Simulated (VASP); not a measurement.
# RbVF3 (Pm-3m) in VASP: further runs

RbVF3 is run at these levels: r2SCAN; tasks: single point.

All numbers are computed with VASP 6.6.1; they aren't measurements. Logs are shortened: lines on timing, memory, paths and dates and some standing lists are left out, and cuts for length are marked.

### Step 1. The cell of the first run

Symmetry: Pm-3m, No. 221, cubic system. Conventional cell: a = 4.313 Å, b = 4.313 Å, c = 4.313 Å, α = 90.00°, β = 90.00°, γ = 90.00°. Rb (site symmetry m-3m) has 12 F at 3.05 Å and 8 V at 3.73 Å within 4.0 Å. V (site symmetry m-3m) has 6 F at 2.16 Å within 2.9 Å. Within 2.9 Å of F (site symmetry 4/mmm) lie 2 V at 2.16 Å.

### Step 2. Single point, r2SCAN, collinear spin, ferromagnetic start (16.04 Å³/atom)

The input, POSCAR:

```
RbVF3
1.0
    4.3128030901      0.0000000000      0.0000000000
    0.0000000000      4.3128030901      0.0000000000
    0.0000000000      0.0000000000      4.3128030901
Rb V F
1 1 3
Direct
    0.0000000000      0.0000000000      0.0000000000
    0.5000000000      0.5000000000      0.5000000000
    0.5000000000      0.5000000000      0.0000000000
    0.0000000000      0.5000000000      0.5000000000
    0.5000000000      0.0000000000      0.5000000000
```

The input, INCAR.step1:

```
  PREC = Accurate
  ENCUT = 660
  ISMEAR = 0
  SIGMA = 0.02
  LREAL = False
  LASPH = True
  NELM = 200
  ISPIN = 2
  MAGMOM = 0 2.5 0 0 0
  LMAXMIX = 4
  NBANDS = 34
  GGA = PE
  ALGO = Normal
  EDIFF = 1E-5
  LWAVE = True
  LCHARG = False
  GGA_COMPAT = False
```

The input, INCAR.step2:

```
  PREC = Accurate
  ENCUT = 660
  EDIFF = 1E-6
  ISMEAR = 0
  SIGMA = 0.02
  LREAL = False
  LASPH = True
  NELM = 200
  ALGO = Normal
  ISIF = 2
  LWAVE = False
  LCHARG = False
  ISPIN = 2
  MAGMOM = 0 2.5 0 0 0
  LORBIT = 11
  LMAXMIX = 4
  METAGGA = R2SCAN
  LMIXTAU = True
  NBANDS = 34
  ISTART = 1
  GGA_COMPAT = False
```

The input, KPOINTS:

```
Automatic mesh
0
Gamma
  8 8 8
```

Potentials or basis: VASP PAW PBE potentials, release 64 (Rb_sv, V_sv, F).

Started as:

```sh
$ cat potpaw_PBE.64/Rb_sv/POTCAR potpaw_PBE.64/V_sv/POTCAR potpaw_PBE.64/F/POTCAR > POTCAR
$ cp INCAR.step1 INCAR
$ mpirun -np 1 vasp_std > vasp.out
$ cp INCAR.step2 INCAR
$ mpirun -np 1 vasp_std > vasp.out
```

OUTCAR:

```text
PREC = Accurate
   ENCUT = 660
   EDIFF = 1E-6
   ISMEAR = 0
   LREAL = False
   LASPH = True
   NELM = 200
   ISIF = 2
   ISPIN = 2
   LORBIT = 11
   METAGGA = R2SCAN
   ISTART = 1

 ion  position               nearest neighbor table
   1  0.000  0.000  0.000-   3 3.05   4 3.05   5 3.05   4 3.05   5 3.05   3 3.05   4 3.05   4 3.05
                             3 3.05   5 3.05   5 3.05   3 3.05   2 3.73   2 3.73   2 3.73   2 3.73
   2  0.500  0.500  0.500-   3 2.16   4 2.16   5 2.16   3 2.16   5 2.16   4 2.16   1 3.73   1 3.73
                             1 3.73   1 3.73   1 3.73   1 3.73   1 3.73   1 3.73
   3  0.500  0.500  0.000-   2 2.16   2 2.16   1 3.05   1 3.05   1 3.05   1 3.05
   4  0.000  0.500  0.500-   2 2.16   2 2.16   1 3.05   1 3.05   1 3.05   1 3.05
   5  0.500  0.000  0.500-   2 2.16   2 2.16   1 3.05   1 3.05   1 3.05   1 3.05

  LATTYP: Found a simple cubic cell.
 ALAT       =     4.3128030901

  Lattice vectors:

 A1 = (   4.3128030901,   0.0000000000,   0.0000000000)
 A2 = (   0.0000000000,   4.3128030901,   0.0000000000)
 A3 = (   0.0000000000,   0.0000000000,   4.3128030901)

Analysis of symmetry for initial positions (statically):
=====================================================================
 Subroutine PRICEL returns:
 Original cell was already a primitive cell.

 Routine SETGRP: Setting up the symmetry group for a
 simple cubic supercell.

 Subroutine GETGRP returns: Found 48 space group operations
 (whereof 48 operations were pure point group operations)
 out of a pool of 48 trial point group operations.

The static configuration has the point symmetry O_h .

Analysis of symmetry for dynamics (positions and initial velocities):
=====================================================================
 Subroutine PRICEL returns:
 Original cell was already a primitive cell.

 Routine SETGRP: Setting up the symmetry group for a
 simple cubic supercell.

 Subroutine GETGRP returns: Found 48 space group operations
 (whereof 48 operations were pure point group operations)
 out of a pool of 48 trial point group operations.

The dynamic configuration has the point symmetry O_h .

Analysis of structural, dynamic, and magnetic symmetry:
=====================================================================
 Subroutine PRICEL returns:
 Original cell was already a primitive cell.

 Routine SETGRP: Setting up the symmetry group for a
 simple cubic supercell.

 Subroutine GETGRP returns: Found 48 space group operations
 (whereof 48 operations were pure point group operations)
[... 138 lines left out ...]
   LRPA    =     F    only Hartree local field effects (RPA)
 spin polarized calculation
 Gauss-broadening in eV      SIGMA  =   0.02
  energy-cutoff  :      660.00
  volume of cell :       80.22
 maximum number of plane-waves:      3136
   NGX = 19   NGY = 19   NGZ = 19

 number of electron      42.9999976 magnetization       3.0000002

 Free energy of the ion-electron system (eV)
  ---------------------------------------------------
  ext. energy  EPLUGINS =         0.00000000
  ---------------------------------------------------
  free energy    TOTEN  =       -52.64180163 eV

  energy without entropy =      -52.64180163  energy(sigma->0) =      -52.64180163

 E-fermi :   3.1641     XC(G=0):  -9.8895

 val. band max:        3.0700589034   @ k =   0.5000   0.5000   0.5000
 cond. band min:       5.0601986736   @ k =   0.0000   0.0000   0.0000
 fundamental gap:      1.9901397702
 Fermi energy:         3.1641289438

 spin component 1

 k-point     1 :       0.0000    0.0000    0.0000
  band No.  band energies     occupation
      1     -64.0841      1.00000
      2     -36.9651      1.00000
      3     -36.9648      1.00000
      4     -36.9647      1.00000
      5     -25.1920      1.00000
      6     -22.8793      1.00000
[... 853 lines left out ...]
     32      12.9084      0.00000
     33      13.2692      0.00000

 [... further k-points ...]

 spin component 2

 k-point     1 :       0.0000    0.0000    0.0000
  band No.  band energies     occupation
      1     -60.9048      1.00000
      2     -33.7122      1.00000
      3     -33.7122      1.00000
      4     -33.7121      1.00000
      5     -25.1907      1.00000
      6     -22.8292      1.00000
[... 853 lines left out ...]
     32      13.0043      0.00000
     33      13.7281      0.00000

 [... further k-points ...]

 [bands above 33 left out]

------------------------ aborting loop because EDIFF is reached ----------------------------------------

  FORCE on cell =-STRESS in cart. coord.  units (eV):
  Direction    XX          YY          ZZ          XY          YZ          ZX
  --------------------------------------------------------------------------------------
  -------------------------------------------------------------------------------------
  Total       -3.0275170     -3.0275170     -3.0275170      0.0000000     -0.0000000      0.0000000
  in kB      -60.4669816    -60.4669816    -60.4669816      0.0000000     -0.0000000      0.0000000
  external PRESSURE =     -60.4669816 kB  Pullay stress =       0.0000000 kB

 VOLUME and BASIS-vectors are now :
 -----------------------------------------------------------------------------
  energy-cutoff  :      660.00
  volume of cell :       80.22
      direct lattice vectors                 reciprocal lattice vectors
     4.312803090  0.000000000  0.000000000     0.231867762  0.000000000  0.000000000
     0.000000000  4.312803090  0.000000000     0.000000000  0.231867762  0.000000000
     0.000000000  0.000000000  4.312803090     0.000000000  0.000000000  0.231867762

 POSITION                                       TOTAL-FORCE (eV/Angst)
 -----------------------------------------------------------------------------------
      0.00000      0.00000      0.00000         0.000000      0.000000      0.000000
      2.15640      2.15640      2.15640         0.000000      0.000000      0.000000
      2.15640      2.15640      0.00000         0.000000      0.000000      0.000000
      0.00000      2.15640      2.15640         0.000000      0.000000      0.000000
      2.15640      0.00000      2.15640         0.000000      0.000000      0.000000
 -----------------------------------------------------------------------------------
    total drift:                                0.000000      0.000000      0.000000

  FREE ENERGIE OF THE ION-ELECTRON SYSTEM (eV)
  ---------------------------------------------------
  free  energy   TOTEN  =       -52.6418016300 eV

  energy  without entropy=      -52.6418016300  energy(sigma->0) =      -52.64180163

 total charge

# of ion       s       p       d       tot
------------------------------------------
    1        1.938   5.413   0.018   7.369
    2        2.102   6.078   3.044  11.225
    3        1.727   4.392   0.000   6.119
    4        1.727   4.392   0.000   6.119
    5        1.727   4.392   0.000   6.119
--------------------------------------------------
tot          9.222  24.667   3.062  36.951

 magnetization (x)

# of ion       s       p       d       tot
------------------------------------------
    1       -0.000  -0.000   0.001   0.001
    2        0.013   0.010   2.685   2.708
    3        0.000   0.017   0.000   0.018
    4        0.000   0.017   0.000   0.018
    5        0.000   0.017   0.000   0.018
--------------------------------------------------
tot          0.014   0.061   2.686   2.761
```

It took 5.8 min on 1 thread of AMD EPYC 9R45 (Zen 5), shared host; peak memory 0.37 GiB.

What came out:

* Free energy: -52.6418 eV
* Pressure: -6.0 GPa
* Band gap on the k mesh: 1.99 eV (least direct gap 2.27 eV)
* Net moment: 3.00 μB per cell
* Site moments: Rb +0.00; V +2.71; F +0.02 μB
* Valence electrons inside the program's atomic spheres: Rb 7.37; V 11.22; F 6.12

Levels at points of the mesh, in eV from the valence-band top:
Spin up:
| k point | band 21 | band 22 | band 23 | band 24 | band 25 | band 26 |
| --- | --- | --- | --- | --- | --- | --- |
| (0.00, 0.00, 0.00) | -0.88 | -0.88 | -0.88 | 1.99 | 2.00 | 2.00 |
| (0.50, 0.00, 0.00) | -0.84 | -0.36 | -0.36 | 2.05 | 2.65 | 4.64 |
| (0.50, 0.50, 0.00) | -0.36 | -0.36 | -0.01 | 2.26 | 3.75 | 5.58 |
| (0.50, 0.50, 0.50) | 0.00 | 0.00 | 0.00 | 3.76 | 3.76 | 5.25 |
Spin down:
```csv
k point,band 18,band 19,band 20,band 21,band 22,band 23
"(0.00, 0.00, 0.00)",-5.51,-5.51,-5.51,2.52,3.25,3.25
"(0.50, 0.00, 0.00)",-5.86,-5.69,-5.69,3.36,3.39,3.88
"(0.50, 0.50, 0.00)",-5.77,-5.77,-5.27,3.53,3.80,3.80
"(0.50, 0.50, 0.50)",-5.26,-5.26,-5.26,4.30,4.30,4.30
```

Caveat: the cell stands under tension; the PAW data sets were made with another functional, which shifts forces and pressure a little. r2SCAN opens gaps a little over a GGA but as a rule still falls short of measured ones.

### Step 3. Single point, r2SCAN, collinear spin, ferromagnetic start (15.46 Å³/atom)

This run uses another cell than the first one, of 15.46 Å³/atom.

Edit POSCAR of step 2 so:

```diff
@@ -2,5 +2,5 @@
 1.0
-    4.3128030901      0.0000000000      0.0000000000
-    0.0000000000      4.3128030901      0.0000000000
-    0.0000000000      0.0000000000      4.3128030901
+    4.2598799157      0.0000000000      0.0000000000
+    0.0000000000      4.2598799157      0.0000000000
+    0.0000000000      0.0000000000      4.2598799157
 Rb V F
```

The input, INCAR.step1:

```
PREC     = Accurate       # precision mode
ENCUT    = 520            # plane-wave cutoff, eV
ISMEAR   = 0              # smearing method
SIGMA    = 0.02           # smearing width, eV
LREAL    = False          # projectors in reciprocal space
LASPH    = True           # aspherical terms in the spheres
NELM     = 150            # most SCF steps
ISPIN    = 2              # spin polarisation
MAGMOM   = 0 2.5 0 0 0    # initial moments
LMAXMIX  = 4              # l up to which the mixer works
NBANDS   = 34             # bands
GGA      = PE             # functional
ALGO     = Normal         # electronic algorithm
EDIFF    = 1E-4           # SCF threshold, eV
LWAVE    = True           # write WAVECAR
LCHARG   = False          # write CHGCAR
```

The input, INCAR.step2:

```
PREC     = Accurate       # precision mode
ENCUT    = 520            # plane-wave cutoff, eV
EDIFF    = 1E-7           # SCF threshold, eV
ISMEAR   = 0              # smearing method
SIGMA    = 0.02           # smearing width, eV
LREAL    = False          # projectors in reciprocal space
LASPH    = True           # aspherical terms in the spheres
NELM     = 150            # most SCF steps
ALGO     = Normal         # electronic algorithm
ISIF     = 2              # what is computed and relaxed
LWAVE    = False          # write WAVECAR
LCHARG   = False          # write CHGCAR
ISPIN    = 2              # spin polarisation
MAGMOM   = 0 2.5 0 0 0    # initial moments
LORBIT   = 11             # projections on sites
LMAXMIX  = 4              # l up to which the mixer works
METAGGA  = R2SCAN         # meta-GGA
LMIXTAU  = True         
NBANDS   = 34             # bands
ISTART   = 1
```

The input, KPOINTS:

```
regular mesh
0
Gamma
  8 8 8
```

Potentials or basis: VASP PAW PBE potentials, release 64 (Rb_sv, V_sv, F).

Started as:

```sh
$ cat potpaw_PBE.64/Rb_sv/POTCAR potpaw_PBE.64/V_sv/POTCAR potpaw_PBE.64/F/POTCAR > POTCAR
$ cp INCAR.step1 INCAR
$ mpirun -np 1 vasp_std > vasp.out
$ cp INCAR.step2 INCAR
$ mpirun -np 1 vasp_std > vasp.out
```

OUTCAR:

```text
PREC = Accurate
   ENCUT = 520
   EDIFF = 1E-7
   ISMEAR = 0
   LREAL = False
   LASPH = True
   NELM = 150
   ISIF = 2
   ISPIN = 2
   LORBIT = 11
   METAGGA = R2SCAN
   ISTART = 1

 ion  position               nearest neighbor table
   1  0.000  0.000  0.000-   3 3.01   4 3.01   5 3.01   4 3.01   5 3.01   3 3.01   4 3.01   4 3.01
                             3 3.01   5 3.01   5 3.01   3 3.01   2 3.69   2 3.69   2 3.69   2 3.69
   2  0.500  0.500  0.500-   3 2.13   4 2.13   5 2.13   3 2.13   5 2.13   4 2.13   1 3.69   1 3.69
                             1 3.69   1 3.69   1 3.69   1 3.69   1 3.69   1 3.69
   3  0.500  0.500  0.000-   2 2.13   2 2.13   1 3.01   1 3.01   1 3.01   1 3.01
[... 1972 lines left out ...]
 -----------------------------------------------------------------------------------
      0.00000      0.00000      0.00000         0.000000      0.000000      0.000000
      2.12994      2.12994      2.12994         0.000000      0.000000      0.000000
      2.12994      2.12994      0.00000         0.000000      0.000000      0.000000
      0.00000      2.12994      2.12994         0.000000      0.000000      0.000000
      2.12994      0.00000      2.12994         0.000000      0.000000      0.000000
 -----------------------------------------------------------------------------------
    total drift:                                0.000000     -0.000000     -0.000000

  FREE ENERGIE OF THE ION-ELECTRON SYSTEM (eV)
  ---------------------------------------------------
  free  energy   TOTEN  =       -52.7107752426 eV

  energy  without entropy=      -52.7107752426  energy(sigma->0) =      -52.71077524

 total charge

# of ion       s       p       d       tot
------------------------------------------
    1        1.939   5.415   0.020   7.373
    2        2.108   6.088   3.067  11.263
    3        1.733   4.395   0.000   6.128
    4        1.733   4.395   0.000   6.128
    5        1.733   4.395   0.000   6.128
--------------------------------------------------
tot          9.245  24.688   3.087  37.020

 magnetization (x)

# of ion       s       p       d       tot
------------------------------------------
    1       -0.000  -0.000   0.001   0.001
    2        0.013   0.010   2.680   2.704
    3        0.000   0.019   0.000   0.020
    4        0.000   0.019   0.000   0.020
    5        0.000   0.019   0.000   0.020
--------------------------------------------------
tot          0.014   0.068   2.682   2.763
```

OUTCAR.step1:

```text
PREC = Accurate
   ENCUT = 520
   ISMEAR = 0
   LREAL = False
   LASPH = True
[... 1985 lines left out ...]
      2.12994      2.12994      2.12994         0.000000      0.000000      0.000000
      2.12994      2.12994      0.00000         0.000000      0.000000      0.000000
      0.00000      2.12994      2.12994         0.000000      0.000000      0.000000
      2.12994      0.00000      2.12994         0.000000      0.000000      0.000000
 -----------------------------------------------------------------------------------
    total drift:                                0.000000     -0.000000     -0.000000

  FREE ENERGIE OF THE ION-ELECTRON SYSTEM (eV)
  ---------------------------------------------------
  free  energy   TOTEN  =       -28.4845296039 eV

  energy  without entropy=      -28.4845296039  energy(sigma->0) =      -28.48452960
```

OSZICAR.step1:

```text
N       E                     dE             d eps       ncg     rms          rms(c)
DAV:   1     0.419741834366E+03    0.41974E+03   -0.23999E+04  4768   0.126E+03
DAV:   2    -0.788569189271E+01   -0.42763E+03   -0.41214E+03  5446   0.367E+02
DAV:   3    -0.303046965183E+02   -0.22419E+02   -0.22211E+02  5650   0.905E+01
DAV:   4    -0.307645867096E+02   -0.45989E+00   -0.45900E+00  6718   0.114E+01
DAV:   5    -0.307701699793E+02   -0.55833E-02   -0.55822E-02  5708   0.105E+00    0.145E+01
DAV:   6    -0.283549846478E+02    0.24152E+01   -0.11181E+01  5202   0.257E+01    0.722E+00
DAV:   7    -0.284642830872E+02   -0.10930E+00   -0.10200E+00  5218   0.771E+00    0.525E+00
DAV:   8    -0.284673486723E+02   -0.30656E-02   -0.12684E-01  5478   0.257E+00    0.255E+00
DAV:   9    -0.284790128049E+02   -0.11664E-01   -0.31373E-02  5520   0.141E+00    0.782E-01
DAV:  10    -0.284841778389E+02   -0.51650E-02   -0.44774E-03  5604   0.414E-01    0.166E-01
DAV:  11    -0.284842872634E+02   -0.10942E-03   -0.33014E-04  4954   0.124E-01    0.777E-02
DAV:  12    -0.284844822654E+02   -0.19500E-03   -0.26241E-04  5026   0.104E-01    0.368E-02
DAV:  13    -0.284845296039E+02   -0.47339E-04   -0.34959E-05  3670   0.406E-02
   1 F= -.28484530E+02 E0= -.28484530E+02  d E =-.304263E-24  mag=     3.0000
```

It took 6.9 min on 1 thread of Intel Xeon Platinum 8488C (Sapphire Rapids), shared host; peak memory 0.31 GiB.

Results:

```yaml
Free_energy: -52.7108 eV
Pressure: -3.7 GPa
Band_gap_on_the_k_mesh: 2.01 eV (least direct gap 2.31 eV)
Net_moment: 3.00 μB per cell
Site_moments: Rb +0.00; V +2.70; F +0.02 μB
Valence_electrons_inside_the_program's_atomic_spheres: Rb 7.37; V 11.26; F 6.13
```

Caveat: the cell stands under tension; the PAW data sets were made with another functional, which shifts forces and pressure a little.
